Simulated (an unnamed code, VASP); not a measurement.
# Cross-check of GaSe between VASP and the unnamed code, part 2 of 2

Wanted: the spread between two codes on one cell, functional and k mesh. The cell is taken from a series of runs on this material, whose earlier steps may have relaxed, scaled, displaced or heated it; both programs get it as it stands. Other levels of theory on this material are compared in a session of their own.

VASP 6.6.1 and the unnamed code.

So far: Set-up; the unnamed code: relaxation of cell and atoms, PBEsol.

### 3. VASP: relaxation of cell and atoms, PBEsol

Level of this step: PBEsol; plane waves and PAW (Ga_d, Se) (VASP).

The same cell, functional and mesh now go to VASP, with its own data sets.

Lines of VASP's logs that name or quote its potential files are left out.

The input, INCAR:

```
SYSTEM = GaSe
PREC = Accurate
ENCUT = 500
EDIFF = 1E-07
NELM = 120
ISMEAR = 0
SIGMA = 0.01
LREAL = .FALSE.
ALGO = Normal
GGA = PS
NBANDS = 25
LORBIT = 11
LWAVE = .FALSE.
LCHARG = .FALSE.
ISIF = 3
IBRION = 2
NSW = 80
EDIFFG = -0.005
LASPH = .TRUE.
GGA_COMPAT = .FALSE.
NELMIN = 4
EFERMI = MIDGAP
KPAR = 2
```

The input, POSCAR:

```
GaSe
1.0
    1.8735720000      1.0817080000      8.1669530000
   -1.8735720000      1.0817080000      8.1669530000
    0.0000000000     -2.1634150000      8.1669530000
Ga Se
2 2
Direct
    0.0498082460      0.0498082460      0.0498082690
    0.9505369347      0.9505369347      0.9505373741
    0.7642875344      0.7642875344      0.7642878876
    0.5693668067      0.5693668067      0.5693670699
```

The input, KPOINTS:

```
Automatic mesh
0
Gamma
9 9 9
0 0 0
```

PAW data sets: Ga_d and Se (PBE family, release 64).

On the command line:

```bash
mpirun -np 2 vasp_std
```

Numbers of over 12 decimals in the logs are rounded to 6 here.

The program printed:

```text
[banner, memory and clock lines left out]
running    2 mpi-ranks, on    1 nodes
 distrk:  each k-point on    1 cores,    2 groups
 distr:  one band on    1 cores,    1 groups

 POSCAR found type information on POSCAR GaSe
 POSCAR found :  2 types and       4 ions
|                                                                             |
|               ----> ADVICE to this user running VASP <----                  |
|                                                                             |
|     You enforced a specific xc type in the INCAR file but a different       |
|     [... a line on the potential file left out ...]
|     I HOPE YOU KNOW WHAT YOU ARE DOING!                                     |
|                                                                             |

 LDA part: xc-table for (Slater+PW92), standard interpolation
 POSCAR, INCAR and KPOINTS ok, starting setup
 FFT: planning ... GRIDC
 FFT: planning ... GRID_SOFT
 FFT: planning ... GRID
 WAVECAR not read
 entering main loop
       N       E                     dE             d eps       ncg     rms          rms(c)
DAV:   1     0.270778552908E+03    0.27078E+03   -0.17825E+04  4259   0.204E+03
DAV:   2     0.170448126976E+02   -0.25373E+03   -0.24733E+03  4699   0.450E+02
DAV:   3    -0.157844529521E+02   -0.32829E+02   -0.32211E+02  5372   0.132E+02
DAV:   4    -0.169059287440E+02   -0.11215E+01   -0.11186E+01  4868   0.260E+01
DAV:   5    -0.169297824277E+02   -0.23854E-01   -0.23837E-01  5422   0.353E+00    0.526E+00
DAV:   6    -0.166808407553E+02    0.24894E+00   -0.41276E-01  6144   0.133E+01    0.318E+00
DAV:   7    -0.166241711178E+02    0.56670E-01   -0.23617E-01  5196   0.369E+00    0.641E-01
DAV:   8    -0.166248472625E+02   -0.67614E-03   -0.32088E-02  4700   0.205E+00    0.298E-01
DAV:   9    -0.166251270853E+02   -0.27982E-03   -0.30566E-03  5236   0.582E-01    0.762E-02
DAV:  10    -0.166251032768E+02    0.23809E-04   -0.63945E-04  4660   0.212E-01    0.301E-02
DAV:  11    -0.166251561803E+02   -0.52903E-04   -0.12799E-04  5108   0.152E-01    0.181E-02
DAV:  12    -0.166251638458E+02   -0.76655E-05   -0.16651E-05  5050   0.128E-01    0.123E-02
DAV:  13    -0.166251658110E+02   -0.19653E-05   -0.48229E-06  4932   0.456E-02    0.426E-03
DAV:  14    -0.166251661711E+02   -0.36010E-06   -0.17715E-06  5003   0.204E-02    0.749E-04
DAV:  15    -0.166251662481E+02   -0.76970E-07   -0.38999E-07  4612   0.205E-02
   1 F= -.16625166E+02 E0= -.16625166E+02  d E =-.166252E+02
 curvature:   0.00 expect dE= 0.000E+00 dE for cont linesearch  0.000E+00
 trial: gam= 0.00000 g(F)=  0.970E-04 g(S)=  0.110E-03 ort = 0.000E+00 (trialstep = 0.100E+01)
 search vector abs. value=  0.207E-03
 bond charge predicted
       N       E                     dE             d eps       ncg     rms          rms(c)
DAV:   1    -0.166261806394E+02   -0.10145E-02   -0.28490E-02  5554   0.227E+00    0.207E-01
DAV:   2    -0.166254467044E+02    0.73394E-03   -0.40834E-03  5422   0.961E-01    0.912E-02
DAV:   3    -0.166252374080E+02    0.20930E-03   -0.53999E-04  7016   0.273E-01    0.252E-02
DAV:   4    -0.166252141609E+02    0.23247E-04   -0.70501E-05  4848   0.638E-02    0.114E-02
DAV:   5    -0.166252107265E+02    0.34343E-05   -0.30499E-06  6154   0.164E-02    0.517E-03
DAV:   6    -0.166252098068E+02    0.91971E-06   -0.21309E-06  5178   0.181E-02    0.790E-04
DAV:   7    -0.166252097918E+02    0.15056E-07   -0.85568E-08  2508   0.605E-03
   2 F= -.16625210E+02 E0= -.16625210E+02  d E =-.435437E-04
 trial-energy change:   -0.000044  1 .order   -0.000041   -0.000207    0.000126
 step:   0.6342(harm=  0.6219)  dis= 0.00074  next Energy=   -16.625233 (dE=-0.664E-04)
 bond charge predicted
       N       E                     dE             d eps       ncg     rms          rms(c)
DAV:   1    -0.166253626463E+02   -0.15284E-03   -0.37971E-03  5544   0.822E-01    0.759E-02
DAV:   2    -0.166252641124E+02    0.98534E-04   -0.54600E-04  5430   0.356E-01    0.334E-02
DAV:   3    -0.166252369905E+02    0.27122E-04   -0.72219E-05  7086   0.993E-02    0.938E-03
DAV:   4    -0.166252342005E+02    0.27900E-05   -0.88992E-06  4817   0.224E-02    0.424E-03
DAV:   5    -0.166252338604E+02    0.34012E-06   -0.38435E-07  4799   0.580E-03    0.198E-03
DAV:   6    -0.166252338257E+02    0.34744E-07   -0.23871E-07  3594   0.787E-03
   3 F= -.16625234E+02 E0= -.16625234E+02  d E =-.675776E-04
 curvature:  -0.31 expect dE=-0.109E-06 dE for cont linesearch -0.972E-08
 trial: gam=-0.01060 g(F)=  0.110E-06 g(S)=  0.239E-06 ort = 0.255E-05 (trialstep = 0.927E+00)
 search vector abs. value=  0.319E-06
 reached required accuracy - stopping structural energy minimisation
```

OUTCAR, selected parts (step 3):

```text
ion  position               nearest neighbor table
   1  0.050  0.050  0.050-   2 2.43   3 2.46   3 2.46   3 2.46
   2  0.951  0.951  0.951-   1 2.43   4 2.46   4 2.46   4 2.46
   3  0.764  0.764  0.764-   1 2.46   1 2.46   1 2.46
   4  0.569  0.569  0.569-   2 2.46   2 2.46   2 2.46

  LATTYP: Found a trigonal (rhomboedric) cell.
 ALAT       =     8.4486380879
 COS(alpha) =     0.9016447429

 Subroutine GETGRP returns: Found  6 space group operations
 (whereof  6 operations were pure point group operations)

The static configuration has the point symmetry C_3v.

 Found     85 irreducible k-points:

   k-points           NKPTS =     85   k-points in BZ     NKDIM =     85   number of bands    NBANDS=     25

   dimension x,y,z NGX =    64 NGY =   64 NGZ =   64
   dimension x,y,z NGXF=   128 NGYF=  128 NGZF=  128

   ENCUT  =  500.0 eV  36.75 Ry    6.06 a.u.  15.40 15.40 15.40*2*pi/ulx,y,z

   NELECT =      38.0000    total number of electrons

 k-points in reciprocal lattice and weights: Automatic mesh
   0.00000000  0.00000000  0.00000000       0.001
   0.11111111  0.00000000  0.00000000       0.008
   0.22222222 -0.00000000  0.00000000       0.008
   0.33333333  0.00000000 -0.00000000       0.008
   0.44444444 -0.00000000  0.00000000       0.008
   0.11111111  0.11111111  0.00000000       0.008
   0.22222222  0.11111111  0.00000000       0.016
   0.33333333  0.11111111 -0.00000000       0.016
   0.44444444  0.11111111  0.00000000       0.016
[...]
0.44444444  0.44444444  0.44444444       0.003
  -0.44444444  0.44444444  0.44444444       0.008

 average (electrostatic) potential at core
       1 -67.0643       2 -67.0644       3 -55.1023       4 -55.1038

 E-fermi :   3.5605

 k-point     1 :       0.0000    0.0000    0.0000
  band No.  band energies     occupation
    ...
     15       1.5838      2.00000
     16       1.8482      2.00000
     17       1.8482      2.00000
     18       1.9012      2.00000
     19       1.9012      2.00000
     20       4.9529      0.00000
     21       5.3561      0.00000
     22       7.1719      0.00000
     23       7.1719      0.00000
     24       8.5108      0.00000
    ...

 k-point     2 :       0.1111    0.0000    0.0000
  band No.  band energies     occupation
    ...
     15       0.7283      2.00000
     16       1.2547      2.00000
     17       1.6351      2.00000
     18       1.7146      2.00000
     19       1.9372      2.00000
     20       5.5176      0.00000
     21       5.9456      0.00000
     22       6.7518      0.00000
     23       7.4030      0.00000
     24       8.1663      0.00000
    ...

 k-point     3 :       0.2222   -0.0000    0.0000
  band No.  band energies     occupation
    ...
     15      -0.6066      2.00000
     16       0.6874      2.00000
     17       1.1876      2.00000
     18       1.2940      2.00000
     19       2.0155      2.00000
     20       5.1764      0.00000
     21       5.6520      0.00000
     22       7.4497      0.00000
     23       7.7782      0.00000
     24       7.8042      0.00000
    ...

  Total        0.0007887      0.0007887      0.0043140      0.0000000      0.0000000      0.0000000
  in kB        0.0127083      0.0127083      0.0695129      0.0000000      0.0000000      0.0000000
  external PRESSURE =       0.0316432 kB  Pullay stress =       0.0000000 kB

  energy-cutoff  :      500.00
  volume of cell :       99.43
      direct lattice vectors                 reciprocal lattice vectors
     1.874479549  1.082231975  8.169032516     0.266740707  0.154002766  0.040804499
    -1.874479549  1.082231975  8.169032516    -0.266740707  0.154002766  0.040804499
     0.000000000 -2.164462948  8.169032516     0.000000000 -0.308005533  0.040804518

 POSITION                                       TOTAL-FORCE (eV/Angst)
 -----------------------------------------------------------------------------------
      0.00000      0.00000      1.21991        -0.000000      0.000000      0.000791
      0.00000      0.00000     23.29565         0.000000     -0.000000     -0.000771
      0.00000      0.00000     18.73110         0.000000      0.000000      0.000717
      0.00000      0.00000     13.95290        -0.000000     -0.000000     -0.000738
 -----------------------------------------------------------------------------------
    total drift:                               -0.000000      0.000721     -0.000187

  FREE ENERGIE OF THE ION-ELECTRON SYSTEM (eV)
  ---------------------------------------------------
  free  energy   TOTEN  =       -16.6252338257 eV

  energy  without entropy=      -16.6252338257  energy(sigma->0) =      -16.62523383

 reached required accuracy - stopping structural energy minimisation

 total charge
# of ion       s       p       d       tot
------------------------------------------
    1        0.897   0.752   9.995  11.644
    2        0.897   0.752   9.995  11.644
    3        1.470   2.346   0.031   3.848
    4        1.471   2.346   0.031   3.848
--------------------------------------------------
tot          4.735   6.196  20.052  30.984

[... 3 further parts left out ...]
```

The run keeps the 6 symmetry operations of its start, so it cannot find a distortion of lower symmetry.

### 4. Side by side

Known differences besides the potentials themselves: fixed occupations in the unnamed code, narrow Gaussian smearing in VASP; the data sets hold 58 valence electrons in the unnamed code (on its default PAW (the set named soft_2) files) and 38 in VASP; the cutoff is 420 eV in the unnamed code and 500 eV in VASP; the unnamed code makes its cores anew for this functional, VASP keeps those of its PBE data sets; the unnamed code adds a Pulay correction to the stress that steers its cell, VASP none. Total energies have different zeros and are not compared.

The two programs side by side:

| quantity | unnamed code | VASP | difference |
| --- | --- | --- | --- |
| volume (Å³) | 99.31 | 99.43 | -0.12 % |
| edge a after relaxation, in the typed setting (Å) | 8.449 | 8.451 | -0.03 % |

### 5. What came out

```json
{"difference in volume (relaxation of cell and atoms, PBEsol)": "-0.12 %"}
```

**Reading.** The difference in volume is -0.12 % (relaxation of cell and atoms, PBEsol), within the 1.2 % picked in this series as the mark of a large difference, as far as the stopping tolerances let one tell. The data sets hold unlike numbers of valence electrons (58 in the unnamed code and 38 in VASP), so part of the differences may come from the potentials. 12 further pairs of this series are not shown here. How closely two codes agree says nothing of how well the functional describes the real material.

[Lines on the potential files, build, host, timing and source positions are cut from VASP's logs without a mark.]

[Logs are printed without paths, hosts, clocks, repeated set-up lines and the standing remarks that a program may print on its own settings, such as how far it seeks lower states.]

[Hosts, paths, dates, database ids (printed as entryN), source tags and the programs' standing remarks are cut or masked in the printed files.]

[VASP runs that did not converge can be left out without a line of their own.]
